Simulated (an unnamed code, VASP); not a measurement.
## TaC (Fm-3m): VASP beside the unnamed code

Aim: how closely do two programs agree when they are given the same cell, functional and k mesh? The cell is taken from a series of runs on this material, whose earlier steps may have relaxed, scaled, displaced or heated it; both programs get it as it stands.

Method: plane waves, with VASP 6.6.1 beside it; PBE, in the unnamed code.

### Step 1. Set-up

The structure is cubic, space group Fm-3m (No. 225). The conventional cell has a = 4.468 Å, b = 4.468 Å, c = 4.468 Å, α = 90.00°, β = 90.00°, γ = 90.00°. Nearest to Ta lie 6 C at 2.23 Å. Nearest to C lie 6 Ta at 2.23 Å. Farther neighbours are not listed.

Coordinates:

```cif
data_structure
_symmetry_space_group_name_H-M 'Fm-3m'
_symmetry_Int_Tables_number 225
_cell_length_a 4.4678
_cell_length_b 4.4678
_cell_length_c 4.4678
_cell_angle_alpha 90.000
_cell_angle_beta 90.000
_cell_angle_gamma 90.000
_cell_volume 89.18
loop_
_atom_site_label
_atom_site_type_symbol
_atom_site_symmetry_multiplicity
_atom_site_Wyckoff_symbol
_atom_site_fract_x
_atom_site_fract_y
_atom_site_fract_z
_atom_site_occupancy
Ta1 Ta 4 a 0.00000 0.00000 0.00000 1
C1 C 4 b 0.50000 0.00000 0.00000 1
```

### Step 2. The unnamed code: relaxation of cell and atoms, PBE

The unnamed code runs on its default PAW (the set named soft_2) files.

The relaxed volume is the usual yardstick between codes: in a stiff, nearly cubic crystal its relative difference is about their pressure difference at one cell divided by the bulk modulus.

Contents of input.yaml:

```yaml
crystal:
  lattice:
    - [0.0, 2.2338977, 2.2338977]
    - [2.2338977, 0.0, 2.2338977]
    - [2.2338977, 2.2338977, 0.0]
  atoms:
    - { symbol: Ta, position: [0.0, 0.0, 0.0] }
    - { symbol: C, position: [0.5, 0.5, 0.5] }
basis:
  ecutwfc: 420
  xc_grid: 2
hamiltonian:
  xc: pbe
kpoints:
  mp_grid: { grid: [15, 15, 15] }
scf:
  occupations: { method: fermi_dirac, width: 0.05 }
  max_iter: 150
output:
  forces: true
  stress: true
relax:
  f_tol: 0.01
  max_steps: 60
  cell: {}
checkpoint:
  write: "../pbe.run"
  compress: false
  write_wavefunctions: false
  write_every: 100000
```

Started as:

```console
$ dft run input.yaml --threads 1 --pin off --max-ram 2355MiB --backend cpu --events-out ev --progress --plain --runs-dir out
```

Numbers of over 12 decimals in the logs are rounded to 6 here.

Log:

```text
Engine: dft, aarch64-unknown-linux-gnu
Pseudopotentials: kind: paw
Pseudopotential: Ta, paw, valence charge 13, recommended cutoff 420 eV (normal), Ta.paw
Pseudopotential: C, paw, valence charge 4, recommended cutoff 420 eV (normal), C.paw
Functional definition: PBE
  parameter kappa = 0.804
  parameter beta = 0.066725
  exchange = pbe_x(kappa = kappa, mu = beta*pi^2/3)
  correlation = pbe_c(beta = beta)
Crystal: 2 atoms, lattice volume = 22.296 Å³
Basis set: ecut = 420 eV, 411 PW (Γ), exchange–correlation on 48×48×48 points (8 copies of the dense FFT grid, shifted against one another)
Bands: 13, of which v1, the nominal top of the filled ones, is band 9 counted from 1 (8 counted from 0)
Symmetry: 48 space group operations
Space group: Fm-3m (ITA 225), of the structure as read, at distance tolerance 2.8e-5 Å
k-points: 120 of 3375
Non-local potential: Ta, projectors of the file, l = 0: 3, l = 1: 2, l = 2: 2, l = 3: 1
Non-local potential: C, projectors of the file, l = 0: 2, l = 1: 2, l = 2: 1
PAW form: soft (Blöchl's): semilocal exchange-correlation on the pseudo side does not see the compensation charge
PAW one-centre angular grid: Ta, 590 points (default); XC on 64 Gauss nodes
PAW one-centre angular grid: C, 110 points (default); XC on 64 Gauss nodes
Initial density: superposition of atomic densities (neutral atoms: chi_scale 0, normalization atom), corrected by the library's trained network
Initial wavefunctions: pseudopotential atomic-orbital guess
Functional: x = pbe(κ = 0.804, μ = 0.219515), c = pbe(β = 0.066725)
SCF iter   1: F=—  HF=-10184.384075 eV  |F-HF|=—  |Δ(HF+E_count)|=         —  Δρ=1.93e-3  dr2=6.57e-4  ethr=1.77e-3  ⟨swp⟩=6.0  Hψ=8298  notcnv=0
preconditioner: auto → none  [metal: Δε(μ)=0.025 eV  Ē_g=10.249 eV  σ=0.050 eV  W_gap=0.12  n_scr=8 (ndim 8)  ℏωp=23.6 eV  f_vac=0.000  D(μ)=1.02/eV (n_scr^D=14)  sad-step TF]
SCF iter   2: F=—  HF=-10184.384069 eV  |F-HF|=—  |Δ(HF+E_count)|=   5.71e-6  Δρ=1.34e-3  dr2=3.60e-4  ethr=3.87e-6  ⟨swp⟩=2.3  Hψ=3151  notcnv=0
SCF iter   3: F=—  HF=-10184.384097 eV  |F-HF|=—  |Δ(HF+E_count)|=   2.75e-5  Δρ=4.02e-4  dr2=1.56e-5  ethr=2.12e-6  ⟨swp⟩=2.1  Hψ=2019  notcnv=0
SCF iter   4: F=—  HF=-10184.384091 eV  |F-HF|=—  |Δ(HF+E_count)|=   5.52e-6  Δρ=1.24e-4  dr2=9.65e-7  ethr=9.18e-8  ⟨swp⟩=2.5  Hψ=2597  notcnv=0
iter 5 did not close the SCF: its close was put off for the readings that it lacked (scf_convergence_deferred on its scf_iter line)
SCF iter   5: F=-10184.384092 eV  HF=-10184.384092 eV  |F-HF|=5.51e-9  |Δ(HF+E_count)|=   1.89e-7  Δρ=1.09e-5  dr2=9.75e-9  ethr=5.67e-9  ⟨swp⟩=2.9  Hψ=2780  notcnv=0
SCF iter   6: F=-10184.384092 eV  HF=-10184.384092 eV  |F-HF|=5.06e-10  |Δ(HF+E_count)|=   7.81e-9  Δρ=2.52e-6  dr2=8.54e-10  ethr=5.74e-11  ⟨swp⟩=2.0  Hψ=5326  notcnv=0
SCF 1 converged in 6 iterations: F = -10184.384092 eV  dr2 = 8.54e-10
  greatest PAW one-centre occupation: 0.999 electrons in one spin orbital (limit 2), on the Ta atom at site 0 (counted from 0), in its partial waves of l = 0
relax step   1: F+E_penalty+E_count = -10184.38409152 eV  Δ(F+E_penalty+E_count) = +0.000e0 eV  max|allowed force component| = 2.728e-30 eV/Å  Δτ_max = 0.0000 Å  P = +1.788 GPa  Ω = 22.296 Å³  (6 SCF iters, dr2 threshold 1.00e-7 eV, accepted)
[...]
relax step   2: F+E_penalty+E_count = -10184.38416537 eV  Δ(F+E_penalty+E_count) = -7.385e-5 eV  max|allowed force component| = 1.019e-30 eV/Å  Δτ_max = 0.0000 Å  P = -1.046 GPa  Ω = 22.489 Å³  energy of the carried Pulay correction = -3.613e-4 eV  (6 SCF iters, dr2 threshold 2.00e-7 eV, accepted)
[...]
relax step   3: F+E_penalty+E_count = -10184.38453616 eV  Δ(F+E_penalty+E_count) = -3.708e-4 eV  max|allowed force component| = 1.479e-30 eV/Å  Δτ_max = 0.0000 Å  P = -0.009 GPa  Ω = 22.417 Å³  energy of the carried Pulay correction = -2.276e-4 eV  (6 SCF iters, dr2 threshold 2.00e-7 eV, accepted)
[...]
relax step   4: F+E_penalty+E_count = -10184.38473902 eV  Δ(F+E_penalty+E_count) = -2.029e-4 eV  max|allowed force component| = 1.611e-30 eV/Å  Δτ_max = 0.0000 Å  P = +0.002 GPa  Ω = 22.417 Å³  stress off target by 2.35e-3 GPa  SCF on the basis re-selected at this cell (its energy is not comparable with the rows above)  (8 SCF iters)
basis re-selected at this cell: Δ(F+E_penalty+E_count) = -2.029e-4 eV, ΔP = +0.011 GPa vs the last step (what re-selecting the basis moved, of the pressure what is left beyond the Pulay correction that the steps carried, after the strain that the cell walked since its last selection, with what the two solves' SCF thresholds leave and, on support functions, any second-order correction that the steps lacked; it is no m [...]
SCF converged after 8 iterations
Free energy (F): -10184.384739 eV
Harris-Foulkes:  -10184.384739 eV  (|F-HF|=1.82e-12)
Internal energy: -10184.376809 eV  (E = F + TS)
E sigma→0 (E₀):  -10184.380774 eV
Entropy (-TS):   -0.007930 eV (-3.965 meV/atom)
Fermi energy:    19.698140 eV
--- Per-component energies (eV) ---
  E_band       = -69.098039
  E_kinetic    = 456.167729
  E_local      = -561.124231  (includes V_loc(G=0)·N_el)
  E_nonlocal   = 40.795986
  E_hartree    = 190.176231
  E_xc         = -267.883802
  E_vxc        = -265.458379  (∫ρ·V_xc dr)
  E_paw        = -8495.815285  (= ΣΔE_a)
  E_vpaw       = -119.831771  (= ΣTr[D̂ρ^β])
  E_aug_tail   = 0.000165  (compensation charges beyond the density's cutoff)
  E_ewald      = -1546.693602
  E_smearing   = -0.007930  (= −TS)
  E_closure    = 0.000000  (closes the sum)
  Σ components = -10184.384739   (vs F -10184.384739, Δ=0.00e0)
--- Forces (eV/Å), atoms counted from 1 ---
  atom   1  Ta    -0.00000000     0.00000000     0.00000000
  atom   2  C      0.00000000    -0.00000000     0.00000000
  max |Σ_I F_I| component: 2.04e-30 eV/Å
--- Stress (GPa, compression-positive) ---
        0.002349      -0.000000      -0.000000
       -0.000000       0.002349      -0.000000
       -0.000000      -0.000000       0.002349
  P = ⅓ Tr σ = 0.0023 GPa (0.023 kbar)
--- Relaxed structure (3 steps of the walk, 3 accepted, 1 SCFs on fresh bases) ---
  F+E_penalty+E_count = -10184.38473902 eV   max|allowed force component| = 1.611e-30 eV/Å   (the final SCF, on the basis selected at the relaxed cell)
  cell:  # Å, volume = 22.4173 Å³
    - [0, 2.237954, 2.237954]
    - [2.237954, 0, 2.237954]
    - [2.237954, 2.237954, 0]
  atoms:
    - { symbol: Ta, position: [0, 0, 0] }
    - { symbol: C, position: [0.5, 0.5, 0.5] }
```

Wall time 8.5 s (1 thread of Arm Neoverse V1, shared host); peak memory 0.32 GiB.

In the SCF lines HF is the Harris–Foulkes energy and dr2 the Hartree energy of the density residual, in eV; the loop may stop once dr2 is under the threshold and the program's other checks hold. Hψ counts applications of the Hamiltonian.

### Step 3. VASP: relaxation of cell and atoms, PBE

The same cell, functional, mesh and smearing now go to VASP, with its own data sets.

Lines of VASP's logs that name or quote its potential files are left out.

Contents of INCAR:

```
SYSTEM = TaC
PREC = Accurate
ENCUT = 600
EDIFF = 1E-07
NELM = 120
ISMEAR = -1
SIGMA = 0.05
LREAL = .FALSE.
ALGO = Normal
GGA = PE
NBANDS = 13
LASPH = .TRUE.
LORBIT = 11
LWAVE = .FALSE.
LCHARG = .FALSE.
ISIF = 3
IBRION = 2
NSW = 80
EDIFFG = -0.005
GGA_COMPAT = .FALSE.
NELMIN = 4
```

Contents of POSCAR:

```
TaC
1.0
    0.0000000000      2.2338980000      2.2338980000
    2.2338980000      0.0000000000      2.2338980000
    2.2338980000      2.2338980000      0.0000000000
Ta C
1 1
Direct
    0.0000000000      0.0000000000      0.0000000000
    0.5000000000      0.5000000000      0.5000000000
```

Contents of KPOINTS:

```
Automatic mesh
0
Gamma
15 15 15
0 0 0
```

The projector-augmented-wave data sets are Ta_pv and C (PBE family, release 64).

Started as:

```console
$ mpirun -np 1 vasp_std
```

Log:

```text
[banner, memory and clock lines left out]
running    1 mpi-ranks, on    1 nodes
 distrk:  each k-point on    1 cores,    1 groups
 distr:  one band on    1 cores,    1 groups

 POSCAR found type information on POSCAR TaC
 POSCAR found :  2 types and       2 ions
 LDA part: xc-table for (Slater+PW92), standard interpolation
 POSCAR, INCAR and KPOINTS ok, starting setup
 FFT: planning ... GRIDC
 FFT: planning ... GRID_SOFT
 FFT: planning ... GRID
 WAVECAR not read
 entering main loop
       N       E                     dE             d eps       ncg     rms          rms(c)
DAV:   1     0.903660638223E+02    0.90366E+02   -0.86355E+03  3120   0.126E+03
DAV:   2    -0.225248906681E+02   -0.11289E+03   -0.10780E+03  3730   0.320E+02
DAV:   3    -0.256637994327E+02   -0.31389E+01   -0.31051E+01  3886   0.477E+01
DAV:   4    -0.256876681183E+02   -0.23869E-01   -0.23845E-01  3380   0.447E+00
DAV:   5    -0.256878129155E+02   -0.14480E-03   -0.14479E-03  3806   0.337E-01    0.242E+01
DAV:   6    -0.222577220258E+02    0.34301E+01   -0.93510E+00  3627   0.271E+01    0.882E+00
DAV:   7    -0.222302212861E+02    0.27501E-01   -0.45018E-01  3495   0.520E+00    0.588E+00
DAV:   8    -0.222075132099E+02    0.22708E-01   -0.11084E-01  3690   0.266E+00    0.128E+00
DAV:   9    -0.222013640637E+02    0.61491E-02   -0.15715E-02  3620   0.821E-01    0.124E-01
DAV:  10    -0.222014092678E+02   -0.45204E-04   -0.83825E-04  3840   0.350E-01    0.493E-02
DAV:  11    -0.222013505722E+02    0.58696E-04   -0.96826E-05  3723   0.952E-02    0.111E-02
DAV:  12    -0.222013496340E+02    0.93818E-06   -0.14939E-05  3655   0.330E-02    0.421E-03
DAV:  13    -0.222013488964E+02    0.73764E-06   -0.28427E-07  3755   0.524E-03    0.408E-03
DAV:  14    -0.222013488868E+02    0.95745E-08   -0.12208E-07  1980   0.263E-03
   1 F= -.22201349E+02 E0= -.22197380E+02  d E =-.222013E+02
 curvature:   0.00 expect dE= 0.000E+00 dE for cont linesearch  0.000E+00
 trial: gam= 0.00000 g(F)=  0.337E-61 g(S)=  0.791E-02 ort = 0.000E+00 (trialstep = 0.100E+01)
 search vector abs. value=  0.791E-02
 bond charge predicted
       N       E                     dE             d eps       ncg     rms          rms(c)
DAV:   1    -0.222309158686E+02   -0.29567E-01   -0.11287E+00  3130   0.134E+01    0.210E+00
DAV:   2    -0.222034065830E+02    0.27509E-01   -0.38249E-02  3710   0.234E+00    0.726E-01
DAV:   3    -0.221968884338E+02    0.65181E-02   -0.11305E-02  3650   0.965E-01    0.176E-01
DAV:   4    -0.221962858190E+02    0.60261E-03   -0.16585E-03  3820   0.466E-01    0.110E-01
DAV:   5    -0.221963100134E+02   -0.24194E-04   -0.97133E-05  4155   0.929E-02    0.159E-02
DAV:   6    -0.221963076776E+02    0.23358E-05   -0.66673E-06  3640   0.199E-02    0.739E-03
DAV:   7    -0.221963077215E+02   -0.43912E-07   -0.38702E-07  3625   0.555E-03
   2 F= -.22196308E+02 E0= -.22192295E+02  d E =0.504117E-02
 trial-energy change:    0.005041  1 .order    0.004912   -0.007907    0.017731
 step:   0.3020(harm=  0.3084)  dis= 0.00000  next Energy=   -22.202539 (dE=-0.119E-02)
 bond charge predicted
       N       E                     dE             d eps       ncg     rms          rms(c)
DAV:   1    -0.222192243427E+02   -0.22917E-01   -0.54127E-01  3130   0.913E+00    0.147E+00
DAV:   2    -0.222059841844E+02    0.13240E-01   -0.18008E-02  3685   0.162E+00    0.511E-01
DAV:   3    -0.222027397973E+02    0.32444E-02   -0.55930E-03  3595   0.709E-01    0.106E-01
DAV:   4    -0.222025025289E+02    0.23727E-03   -0.68151E-04  3835   0.299E-01    0.801E-02
DAV:   5    -0.222025266393E+02   -0.24110E-04   -0.41890E-05  4149   0.611E-02    0.101E-02
DAV:   6    -0.222025260041E+02    0.63516E-06   -0.22680E-06  3635   0.126E-02    0.487E-03
DAV:   7    -0.222025260136E+02   -0.94576E-08   -0.84123E-08  2163   0.309E-03
   3 F= -.22202526E+02 E0= -.22198544E+02  d E =-.117713E-02
 curvature:  -0.15 expect dE=-0.500E-09 dE for cont linesearch -0.500E-09
 trial: gam=-0.00064 g(F)=  0.899E-61 g(S)=  0.324E-08 ort = 0.506E-05 (trialstep = 0.860E+00)
 search vector abs. value=  0.100E-09
 reached required accuracy - stopping structural energy minimisation
```

Parts of OUTCAR (step 3):

```text
ion  position               nearest neighbor table
   1  0.000  0.000  0.000-   2 2.23   2 2.23   2 2.23   2 2.23   2 2.23   2 2.23
   2  0.500  0.500  0.500-   1 2.23   1 2.23   1 2.23   1 2.23   1 2.23   1 2.23

  LATTYP: Found a face centered cubic cell.
 ALAT       =     4.4677960000

 Subroutine GETGRP returns: Found 48 space group operations
 (whereof 48 operations were pure point group operations)

The static configuration has the point symmetry O_h .

 Found    120 irreducible k-points:

   k-points           NKPTS =    120   k-points in BZ     NKDIM =    120   number of bands    NBANDS=     13

   dimension x,y,z NGX =    28 NGY =   28 NGZ =   28
   dimension x,y,z NGXF=    56 NGYF=   56 NGZF=   56

   ENCUT  =  600.0 eV  44.10 Ry    6.64 a.u.   6.31  6.31  6.31*2*pi/ulx,y,z

   NELECT =      15.0000    total number of electrons

 k-points in reciprocal lattice and weights: Automatic mesh
   0.00000000  0.00000000  0.00000000       0.000
   0.06666667  0.00000000  0.00000000       0.002
   0.13333333  0.00000000  0.00000000       0.002
   0.20000000  0.00000000  0.00000000       0.002
   0.26666667  0.00000000  0.00000000       0.002
   0.33333333  0.00000000  0.00000000       0.002
   0.40000000  0.00000000  0.00000000       0.002
   0.46666667  0.00000000  0.00000000       0.002
   0.06666667  0.06666667  0.00000000       0.002
[...]
-0.33333333  0.46666667  0.20000000       0.007
  -0.26666667  0.46666667  0.20000000       0.007

 average (electrostatic) potential at core
       1 -35.4736       2 -46.8616

 E-fermi :   8.2132

 k-point     1 :       0.0000    0.0000    0.0000
  band No.  band energies     occupation
    ...
      6       6.9320      2.00000
      7       6.9320      2.00000
      8       7.7662      1.99974
      9       7.7662      1.99974
     10       7.7662      1.99974
     11       8.8733      0.00000
     12       8.8733      0.00000
     13      14.6272      0.00000

 k-point     2 :       0.0667    0.0000    0.0000
  band No.  band energies     occupation
    ...
      6       6.6267      2.00000
      7       6.6267      2.00000
      8       7.4061      2.00000
      9       7.4061      2.00000
     10       8.1569      1.51031
     11       9.7835      0.00000
     12       9.7835      0.00000
     13      14.8759      0.00000

 k-point     3 :       0.1333    0.0000    0.0000
  band No.  band energies     occupation
    ...
      5       5.1616      2.00000
      6       5.6907      2.00000
      7       5.6907      2.00000
      8       7.6324      1.99998
      9       7.6324      1.99998
     10       8.5819      0.00125
     11      11.2136      0.00000
     12      11.2136      0.00000
     13      15.5107      0.00000

  Total        0.0002117      0.0002117      0.0002117     -0.0000000     -0.0000000     -0.0000000
  in kB        0.0151016      0.0151016      0.0151016     -0.0000000     -0.0000000     -0.0000000
  external PRESSURE =       0.0151016 kB  Pullay stress =       0.0000000 kB

  energy-cutoff  :      600.00
  volume of cell :       22.46
      direct lattice vectors                 reciprocal lattice vectors
     0.000000000  2.239277620  2.239277620    -0.223286294  0.223286294  0.223286294
     2.239277620 -0.000000000  2.239277620     0.223286294 -0.223286294  0.223286294
     2.239277620  2.239277620  0.000000000     0.223286294  0.223286294 -0.223286294

 POSITION                                       TOTAL-FORCE (eV/Angst)
 -----------------------------------------------------------------------------------
      0.00000      0.00000      0.00000         0.000000     -0.000000      0.000000
      2.23928      2.23928      2.23928        -0.000000      0.000000     -0.000000
 -----------------------------------------------------------------------------------
    total drift:                                0.000000      0.000000      0.000000

  FREE ENERGIE OF THE ION-ELECTRON SYSTEM (eV)
  ---------------------------------------------------
  free  energy   TOTEN  =       -22.2025260136 eV

  energy  without entropy=      -22.1945620047  energy(sigma->0) =      -22.19854401

 reached required accuracy - stopping structural energy minimisation

 total charge
# of ion       s       p       d       tot
------------------------------------------
    1        0.298   6.264   2.364   8.926
    2        0.862   1.575   0.000   2.436
--------------------------------------------------
tot          1.160   7.839   2.364  11.362

[... 3 further parts left out ...]
```

CONTCAR:

```
TaC
   1.00000000000000
     0.0000000000000000    2.2392776198904332    2.2392776198904336
     2.2392776198904336   -0.0000000000000000    2.2392776198904336
     2.2392776198904336    2.2392776198904332    0.0000000000000000
  Ta              C
     1     1
Direct
     0.0000000000000000    0.0000000000000000    0.0000000000000000
     0.5000000000000000    0.5000000000000000    0.5000000000000000
```

### Step 4. Differences

Known differences besides the potentials themselves: the data sets hold 17 valence electrons in the unnamed code (on its default PAW (the set named soft_2) files) and 15 in VASP; the cutoff is 420 eV in the unnamed code and 600 eV in VASP; the unnamed code adds a Pulay correction to the stress that steers its cell, VASP none. Total energies have different zeros and are not compared.

The two programs side by side:

```tsv
quantity	unnamed code	VASP	difference
volume (Å³)	22.42	22.46	-0.18 %
edge a after relaxation, in the typed setting (Å)	3.165	3.167	-0.06 %
```

### Step 5. Results

```yaml
difference_in_volume_relaxation_of_cell_and_atoms_pbe: -0.18 %
```

**Reading.** The difference in volume is -0.18 % (relaxation of cell and atoms, PBE), within the 1.2 % picked in this series as the mark of a large difference, as far as the stopping tolerances let one tell. The data sets hold unlike numbers of valence electrons (17 in the unnamed code and 15 in VASP), so part of the differences may come from the potentials. How closely two codes agree says nothing of how well the functional describes the real material.

[Lines on the potential files, build, host, timing and source positions are cut from VASP's logs without a mark.]

[Logs are printed without paths, hosts, clocks, repeated set-up lines and the standing remarks that a program may print on its own settings, such as how far it seeks lower states.]

[Hosts, paths, dates, database ids (printed as entryN), source tags and the programs' standing remarks are cut or masked in the printed files.]

[VASP runs that did not converge can be left out without a line of their own.]
